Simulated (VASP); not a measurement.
## Ti2O3 (Tistarite): cell size against the level of theory

Which functional gives the lattice of Ti2O3 (Tistarite) as experiment finds it, and is a dearer one worth its cost? The levels: LDA, PBEsol, r2SCAN, r2SCAN + rVV10, optB88-vdW, vdW-DF-cx, optB86b-vdW and r2SCAN + D4. The start is a cell from a database of measured crystal structures.

Method: LDA, no spin polarisation; plane waves and PAW (Ti_sv, O), in the first sound run; inputs show where later runs differ, in VASP 6.6.1.

Experimental background.

“Metallic ground states of undoped Ti2O3 films induced by elongated c-axis lattice constant” (2020, pmc:7747712) quotes from earlier work for Ti2O3, corundum (bulk reference, 300 K): lattice constant c (c, bulk) 13.61 Å [literature value quoted for comparison].

The database entry behind the starting cell differs from later determinations by our own check (about 0.2 % off), so it need not match the best structure at ambient conditions.

## Step 1: The structure

Before any relaxation, the start is as follows. The structure is trigonal, space group R-3c (No. 167). The conventional cell has a = 5.149 Å, b = 5.149 Å, c = 13.642 Å, α = 90.00°, β = 90.00°, γ = 120.00°. Nearest to Ti lie 6 O at 2.01 to 2.08 Å. O has 4 Ti at 2.01 to 2.08 Å nearest. Farther neighbours and most contacts between anions are not listed.

## Step 2: Relaxation with LDA

The start need not lie at this functional's minimum. ISIF = 3 frees volume, shape and positions, and EDIFFG sets the threshold on forces and stress at which the search stops. LDA, the lowest rung, knows the local density alone.

The input, INCAR:

```
SYSTEM = Ti2O3
PREC = Accurate
ENCUT = 560
EDIFF = 1E-06
NELM = 100
ISMEAR = -1
SIGMA = 0.05
LREAL = .FALSE.
ALGO = Normal
GGA = CA
NBANDS = 52
LASPH = .TRUE.
LORBIT = 11
LWAVE = .FALSE.
LCHARG = .FALSE.
KPAR = 8
IBRION = 2
NSW = 60
ISIF = 3
EDIFFG = -0.01
```

The input, POSCAR:

```
Ti2O3
1.0
    2.5745000000      1.4863882680      4.5473333333
   -2.5745000000      1.4863882680      4.5473333333
    0.0000000000     -2.9727765361      4.5473333333
Ti O
4 6
Direct
    0.3450000000      0.3450000000      0.3450000000
    0.1550000000      0.1550000000      0.1550000000
    0.6550000000      0.6550000000      0.6550000000
    0.8450000000      0.8450000000      0.8450000000
    0.5670000000      0.9330000000      0.2500000000
    0.2500000000      0.5670000000      0.9330000000
    0.9330000000      0.2500000000      0.5670000000
    0.4330000000      0.0670000000      0.7500000000
    0.7500000000      0.4330000000      0.0670000000
    0.0670000000      0.7500000000      0.4330000000
```

The input, KPOINTS:

```
Automatic mesh
0
Gamma
5 5 5
0 0 0
```

Potentials, in the order of the species: Ti_sv and O (PBE family, release 64).

Run with:

```sh
$ mpirun -np 8 vasp_std
```

The program printed:

```text
[banner, memory and clock lines left out]
running    8 mpi-ranks, on    1 nodes
 distrk:  each k-point on    1 cores,    8 groups
 distr:  one band on    1 cores,    1 groups

 POSCAR found type information on POSCAR TiO
 POSCAR found :  2 types and      10 ions
|                                                                             |
|           W    W    AA    RRRRR   N    N  II  N    N   GGGG   !!!           |
|           W    W   A  A   R    R  NN   N  II  NN   N  G    G  !!!           |
|           W    W  A    A  R    R  N N  N  II  N N  N  G       !!!           |
|           W WW W  AAAAAA  RRRRR   N  N N  II  N  N N  G  GGG   !            |
|           WW  WW  A    A  R   R   N   NN  II  N   NN  G    G                |
|           W    W  A    A  R    R  N    N  II  N    N   GGGG   !!!           |
|                                                                             |
|     For optimal performance we recommend to set                             |
|       NCORE = 2 up to number-of-cores-per-socket                            |
|     NCORE specifies how many cores store one orbital (NPAR=cpu/NCORE).      |
|     This setting can greatly improve the performance of VASP for DFT.       |
|     The default, NCORE=1 might be grossly inefficient on modern             |
|     multi-core architectures or massively parallel machines. Do your        |
|     Unfortunately you need to use the default for GW and RPA                |
|     calculations (for HF NCORE is supported but not extensively tested      |
|     yet).                                                                   |
|                                                                             |

|                                                                             |
|               ----> ADVICE to this user running VASP <----                  |
|                                                                             |
|     You enforced a specific xc type in the INCAR file but a different       |
|     [... a line on the potential file left out ...]
|     I HOPE YOU KNOW WHAT YOU ARE DOING!                                     |
|                                                                             |

 LDA part: xc-table for (Slater(with rela. corr.)+CA(PZ))
 , standard interpolation
 POSCAR, INCAR and KPOINTS ok, starting setup
 FFT: planning ... GRIDC
 FFT: planning ... GRID_SOFT
 FFT: planning ... GRID
 WAVECAR not read
 entering main loop
       N       E                     dE             d eps       ncg     rms          rms(c)
DAV:   1     0.134407480473E+04    0.13441E+04   -0.43938E+04  2016   0.207E+03
DAV:   2     0.146855005162E+03   -0.11972E+04   -0.11518E+04  1980   0.631E+02
DAV:   3    -0.977612874410E+02   -0.24462E+03   -0.23924E+03  2600   0.245E+02
DAV:   4    -0.118173893821E+03   -0.20413E+02   -0.20068E+02  2944   0.726E+01
DAV:   5    -0.119418484275E+03   -0.12446E+01   -0.12387E+01  3176   0.149E+01    0.354E+01
DAV:   6    -0.997947436389E+02    0.19624E+02   -0.13614E+02  2872   0.774E+01    0.140E+01
DAV:   7    -0.993777421956E+02    0.41700E+00   -0.14309E+01  2800   0.200E+01    0.853E+00
DAV:   8    -0.992530519923E+02    0.12469E+00   -0.15065E+00  2636   0.823E+00    0.149E+00
DAV:   9    -0.992406370708E+02    0.12415E-01   -0.28137E-01  2628   0.395E+00    0.116E+00
DAV:  10    -0.992457997826E+02   -0.51627E-02   -0.32960E-02  2652   0.117E+00    0.244E-01
DAV:  11    -0.992449458448E+02    0.85394E-03   -0.55426E-03  2556   0.545E-01    0.762E-02
DAV:  12    -0.992449753181E+02   -0.29473E-04   -0.73827E-04  2804   0.154E-01    0.380E-02
DAV:  13    -0.992449728055E+02    0.25126E-05   -0.90750E-05  2892   0.445E-02    0.198E-02
DAV:  14    -0.992449708788E+02    0.19267E-05   -0.17388E-05  2324   0.250E-02    0.555E-03
DAV:  15    -0.992449704119E+02    0.46694E-06   -0.56548E-06  2044   0.152E-02
   1 F= -.99244970E+02 E0= -.99230814E+02  d E =-.992450E+02
 curvature:   0.00 expect dE= 0.000E+00 dE for cont linesearch  0.000E+00
 trial: gam= 0.00000 g(F)=  0.369E-01 g(S)=  0.927E+00 ort = 0.000E+00 (trialstep = 0.100E+01)
 search vector abs. value=  0.964E+00
 bond charge predicted
       N       E                     dE             d eps       ncg     rms          rms(c)
DAV:   1    -0.107155827656E+03   -0.79109E+01   -0.25578E+02  2584   0.128E+02    0.260E+01
DAV:   2    -0.100320252110E+03    0.68356E+01   -0.27375E+01  2560   0.366E+01    0.109E+01
DAV:   3    -0.989210280157E+02    0.13992E+01   -0.10633E+01  2420   0.196E+01    0.334E+00
DAV:   4    -0.990666242411E+02   -0.14560E+00   -0.24534E+00  2536   0.780E+00    0.139E+00
DAV:   5    -0.990746923003E+02   -0.80681E-02   -0.50293E-02  2388   0.139E+00    0.113E+00
DAV:   6    -0.991367207864E+02   -0.62028E-01   -0.16584E-01  2004   0.195E+00    0.111E+00
DAV:   7    -0.991756489139E+02   -0.38928E-01   -0.13347E-01  3240   0.130E+00    0.562E-01
DAV:   8    -0.991773890724E+02   -0.17402E-02   -0.72028E-03  2464   0.550E-01    0.152E-01
DAV:   9    -0.991775905461E+02   -0.20147E-03   -0.19785E-03  3056   0.186E-01    0.311E-02
DAV:  10    -0.991775877536E+02    0.27926E-05   -0.14621E-04  2632   0.741E-02    0.352E-02
DAV:  11    -0.991775940390E+02   -0.62855E-05   -0.31542E-05  2192   0.314E-02    0.525E-03
DAV:  12    -0.991775941228E+02   -0.83788E-07   -0.26820E-06  1688   0.724E-03
   2 F= -.99177594E+02 E0= -.99162931E+02  d E =0.673763E-01
[... from here on, the cycles between the ionic steps are left out ...]
   3 F= -.99485632E+02 E0= -.99471107E+02  d E =-.240661E+00
   4 F= -.99485667E+02 E0= -.99471134E+02  d E =-.240697E+00
   5 F= -.99521411E+02 E0= -.99505165E+02  d E =-.357440E-01
   6 F= -.99530482E+02 E0= -.99513008E+02  d E =-.448153E-01
   7 F= -.99530582E+02 E0= -.99513222E+02  d E =-.449145E-01
   8 F= -.99533158E+02 E0= -.99515904E+02  d E =-.257616E-02
   9 F= -.99533160E+02 E0= -.99515912E+02  d E =-.257851E-02
  10 F= -.99533136E+02 E0= -.99515975E+02  d E =0.246878E-04
 trial-energy change:    0.000025  1 .order    0.000010   -0.000299    0.000319
 step:   0.4732(harm=  0.5093)  dis= 0.00040  next Energy=   -99.533226 (dE=-0.657E-04)
 bond charge predicted
       N       E                     dE             d eps       ncg     rms          rms(c)
DAV:   1    -0.995338217470E+02   -0.68657E-03   -0.27433E-02  2456   0.127E+00    0.217E-01
DAV:   2    -0.995333270942E+02    0.49465E-03   -0.23750E-03  2552   0.339E-01    0.971E-02
DAV:   3    -0.995332112158E+02    0.11588E-03   -0.90428E-04  2172   0.168E-01    0.284E-02
DAV:   4    -0.995332180424E+02   -0.68266E-05   -0.18973E-04  2704   0.576E-02    0.163E-02
DAV:   5    -0.995332212547E+02   -0.32124E-05   -0.58950E-06  1928   0.167E-02    0.999E-03
DAV:   6    -0.995332268579E+02   -0.56032E-05   -0.83571E-06  2352   0.109E-02    0.817E-03
DAV:   7    -0.995332295019E+02   -0.26440E-05   -0.50206E-06  2208   0.109E-02    0.140E-03
DAV:   8    -0.995332296468E+02   -0.14490E-06   -0.59124E-07   988   0.418E-03
  11 F= -.99533230E+02 E0= -.99516020E+02  d E =-.693976E-04
 curvature:  -0.27 expect dE=-0.727E-05 dE for cont linesearch -0.610E-08
 trial: gam= 0.07833 g(F)=  0.211E-04 g(S)=  0.599E-05 ort = 0.261E-05 (trialstep = 0.938E+00)
 search vector abs. value=  0.293E-04
 reached required accuracy - stopping structural energy minimisation
```

It took 3 min on 8 MPI ranks of AMD EPYC 7R43, shared host; peak memory 2.3 GiB; 23 min of CPU time.

The logs omit lines about the potential files and the build; timing stands in the text.

Parts of OUTCAR (step 2):

```text
ion  position               nearest neighbor table
   1  0.345  0.345  0.345-   9 2.01  10 2.01   8 2.01   7 2.08   5 2.08   6 2.08   2 2.59
   2  0.155  0.155  0.155-  10 2.01   9 2.01   8 2.01   6 2.08   5 2.08   7 2.08   1 2.59
   3  0.655  0.655  0.655-   6 2.01   7 2.01   5 2.01  10 2.08   8 2.08   9 2.08   4 2.59
   4  0.845  0.845  0.845-   7 2.01   6 2.01   5 2.01   9 2.08   8 2.08  10 2.08   3 2.59
   5  0.567  0.933  0.250-   3 2.01   4 2.01   1 2.08   2 2.08
   6  0.250  0.567  0.933-   3 2.01   4 2.01   2 2.08   1 2.08
   7  0.933  0.250  0.567-   4 2.01   3 2.01   1 2.08   2 2.08
   8  0.433  0.067  0.750-   1 2.01   2 2.01   3 2.08   4 2.08
   9  0.750  0.433  0.067-   1 2.01   2 2.01   4 2.08   3 2.08
  10  0.067  0.750  0.433-   2 2.01   1 2.01   3 2.08   4 2.08

  LATTYP: Found a trigonal (rhomboedric) cell.
 ALAT       =     5.4328299051
 COS(alpha) =     0.5508787832

 Subroutine GETGRP returns: Found 12 space group operations
 (whereof  6 operations were pure point group operations)

The static configuration has the point symmetry S_6 .
 The point group associated with its full space group is D_3d.

 Found     19 irreducible k-points:

   k-points           NKPTS =     19   k-points in BZ     NKDIM =     19   number of bands    NBANDS=     52

   dimension x,y,z NGX =    42 NGY =   42 NGZ =   42
   dimension x,y,z NGXF=    84 NGYF=   84 NGZF=   84

   ENCUT  =  560.0 eV  41.16 Ry    6.42 a.u.  10.48 10.48 10.48*2*pi/ulx,y,z

   NELECT =      84.0000    total number of electrons

 k-points in reciprocal lattice and weights: Automatic mesh
   0.00000000  0.00000000  0.00000000       0.008
   0.20000000  0.00000000 -0.00000000       0.048
   0.40000000  0.00000000  0.00000000       0.048
   0.20000000  0.20000000 -0.00000000       0.048
   0.40000000  0.20000000 -0.00000000       0.096
  -0.40000000  0.20000000  0.00000000       0.096
  -0.20000000  0.20000000  0.00000000       0.048
   0.40000000  0.40000000  0.00000000       0.048
  -0.40000000  0.40000000  0.00000000       0.048
[...]
0.40000000  0.40000000  0.40000000       0.016
  -0.40000000  0.40000000  0.40000000       0.048

 average (electrostatic) potential at core
       1 -72.6392       2 -72.6392       3 -72.6392       4 -72.6392       5 -67.8998
       6 -67.8998       7 -67.8998       8 -67.8998       9 -67.8998      10 -67.8998

 E-fermi :   8.9710

 k-point     1 :       0.0000    0.0000    0.0000
  band No.  band energies     occupation
    ...
     39       4.8335      2.00000
     40       4.8397      2.00000
     41       8.1333      2.00000
     42       8.8943      1.64565
     43       8.8943      1.64565
     44       9.4629      0.00011
     45       9.4629      0.00011
     46       9.4730      0.00009
     47       9.4730      0.00009
     48       9.6193      0.00000
    ...

 k-point     2 :       0.2000    0.0000   -0.0000
  band No.  band energies     occupation
    ...
     38       4.2450      2.00000
     39       4.6239      2.00000
     40       4.6931      2.00000
     41       8.1991      2.00000
     42       8.6443      1.99710
     43       9.0596      0.29058
     44       9.3929      0.00043
     45       9.5516      0.00002
     46       9.5677      0.00001
     47       9.7251      0.00000
    ...

 k-point     3 :       0.4000    0.0000    0.0000
  band No.  band energies     occupation
    ...
     38       3.9059      2.00000
     39       4.5539      2.00000
     40       4.6715      2.00000
     41       8.2651      2.00000
     42       8.3464      1.99999
     43       9.3013      0.00270
     44       9.3821      0.00054
     45       9.6778      0.00000
     46       9.6963      0.00000
     47      10.1057      0.00000
    ...

  Total        0.0224788      0.0224788     -0.0151734      0.0000000      0.0000000      0.0000000
  in kB        0.3621181      0.3621181     -0.2444332      0.0000000      0.0000000      0.0000000
  external PRESSURE =       0.1599343 kB  Pullay stress =       0.0000000 kB

  energy-cutoff  :      560.00
  volume of cell :       99.46
      direct lattice vectors                 reciprocal lattice vectors
     2.498716926  1.442634890  4.598418959     0.200102699  0.115529347  0.072488683
    -2.498716926  1.442634890  4.598418959    -0.200102699  0.115529347  0.072488683
    -0.000000000 -2.885269780  4.598418959     0.000000000 -0.231058694  0.072488683

 POSITION                                       TOTAL-FORCE (eV/Angst)
 -----------------------------------------------------------------------------------
     -0.00000     -0.00000      4.76997        -0.000000     -0.000000      0.009625
     -0.00000     -0.00000      2.12766        -0.000000      0.000000     -0.009625
     -0.00000     -0.00000      9.02529        -0.000000      0.000000     -0.009625
     -0.00000     -0.00000     11.66760        -0.000000     -0.000000      0.009625
     -0.94177      1.44263      8.04723        -0.003320      0.000000     -0.000000
     -0.77847     -1.53691      8.04723         0.001660     -0.002876      0.000000
      1.72024      0.09428      8.04723         0.001660      0.002876     -0.000000
      0.94177     -1.44263      5.74802         0.003320      0.000000     -0.000000
      0.77847      1.53691      5.74802        -0.001660      0.002876     -0.000000
     -1.72024     -0.09428      5.74802        -0.001660     -0.002876      0.000000
 -----------------------------------------------------------------------------------
    total drift:                               -0.000000     -0.000000      0.000000

  FREE ENERGIE OF THE ION-ELECTRON SYSTEM (eV)
  ---------------------------------------------------
  free  energy   TOTEN  =       -99.5332296468 eV

  energy  without entropy=      -99.4988108653  energy(sigma->0) =      -99.51602026

 reached required accuracy - stopping structural energy minimisation

 total charge
# of ion       s       p       d       tot
------------------------------------------
    1        2.195   6.244   1.971  10.409
    2        2.195   6.244   1.971  10.409
    3        2.195   6.244   1.971  10.409
    4        2.195   6.244   1.971  10.409
    5        1.547   3.508   0.000   5.055
    6        1.547   3.508   0.000   5.055
    7        1.547   3.508   0.000   5.055
    8        1.547   3.508   0.000   5.055
    9        1.547   3.508   0.000   5.055
   10        1.547   3.508   0.000   5.055
--------------------------------------------------
tot         18.062  46.022   7.884  71.968

[... 3 further parts left out ...]
```

This run has no spin polarisation, although Ti can carry a moment. The k-mesh is coarse for a metal. The PAW data sets were made with PBE, though LDA sets exist; this is a small mismatch. The run keeps the 12 symmetry operations of its start, so it cannot find a distortion of lower symmetry.

The steps of the relaxation:

```
step  energy less that of the first step (eV)  largest force (eV/Å)  pressure (GPa)  volume (Å³)
   1                                   0.0000                0.3513          -11.77       104.41
   2                                   0.0674                0.2961           18.74        93.22
   3                                  -0.2407                0.1561            0.83        98.95
   4                                  -0.2407                0.1580            1.11        98.84
   5                                  -0.2764                0.1202            0.64        99.09
   6                                  -0.2855                0.1047            0.22        99.31
   7                                  -0.2856                0.0953            0.23        99.29
   8                                  -0.2882                0.0142           -0.18        99.53
   9                                  -0.2882                0.0106           -0.21        99.54
  10                                  -0.2882                0.0167            0.25        99.36
  11                                  -0.2883                0.0096            0.02        99.46
```

```
conventional cell, symmetrised  before   after  change
                         a (Å)   5.149   4.997  -2.9 %
                         b (Å)   5.149   4.997  -2.9 %
                         c (Å)  13.642  13.795  +1.1 %
              volume (Å³/atom)   10.44    9.95  -4.7 %
```

The atoms that moved most (Å, as changes of fractional coordinates times the final cell):

```
atom      dx      dy      dz  length
  O8   0.027   0.000   0.000   0.027
  O5  -0.027   0.000   0.000   0.027
 O10  -0.014  -0.024   0.000   0.027
  O9  -0.014   0.024   0.000   0.027
  O7   0.014   0.024   0.000   0.027
  O6   0.014  -0.024   0.000   0.027
 Ti3   0.000   0.000  -0.011   0.011
 Ti4   0.000   0.000   0.011   0.011
```

Final coordinates:

```xyz
10
Lattice="2.4987 1.4426 4.5984 -2.4987 1.4426 4.5984 0.0000 -2.8853 4.5984" Properties=species:S:1:pos:R:3 pbc="T T T"
Ti    0.0000    0.0000    4.7700
Ti    0.0000    0.0000    2.1277
Ti    0.0000    0.0000    9.0253
Ti    0.0000    0.0000   11.6676
O    -0.9418    1.4426    8.0472
O    -0.7785   -1.5369    8.0472
O     1.7202    0.0943    8.0472
O     0.9418   -1.4426    5.7480
O     0.7785    1.5369    5.7480
O    -1.7202   -0.0943    5.7480
```

This step gave:

```yaml
electrons: 84
bands: 52
irreducible_k_points: 19
symmetry_operations: 12
free_energy_toten: -99.5332 eV
energy_at_zero_smearing: -99.5160 eV
fermi_energy: 8.971 eV
pressure: 0.01599 GPa
metallic: yes
scf_cycles_over_all_ionic_steps: 93
```

It ends with a largest force of 0.010 eV/Å and a pressure of 0.02 GPa. The volume lies -4.7 % from that of the database's start, which holds the thermal and zero-point expansion of its experiment. LDA is known to overbind. The conventional cell has a = 4.997 and c = 13.795 Å.

(Part 1 of 4 ends here.)

[Lines on the potential files, build, host, timing and source positions are cut from VASP's logs without a mark.]

[Logs are printed without paths, hosts, clocks, repeated set-up lines and the standing remarks that a program may print on its own settings, such as how far it seeks lower states.]

[Hosts, paths, dates, database ids (printed as entryN), source tags and the programs' standing remarks are cut or masked in the printed files.]

[A measured line is paired with the nearest computed mode of its activity, which favours agreement.]

[In band tables of VASP the shares of atoms and orbitals are scaled to a sum of 1 inside the atoms' spheres.]
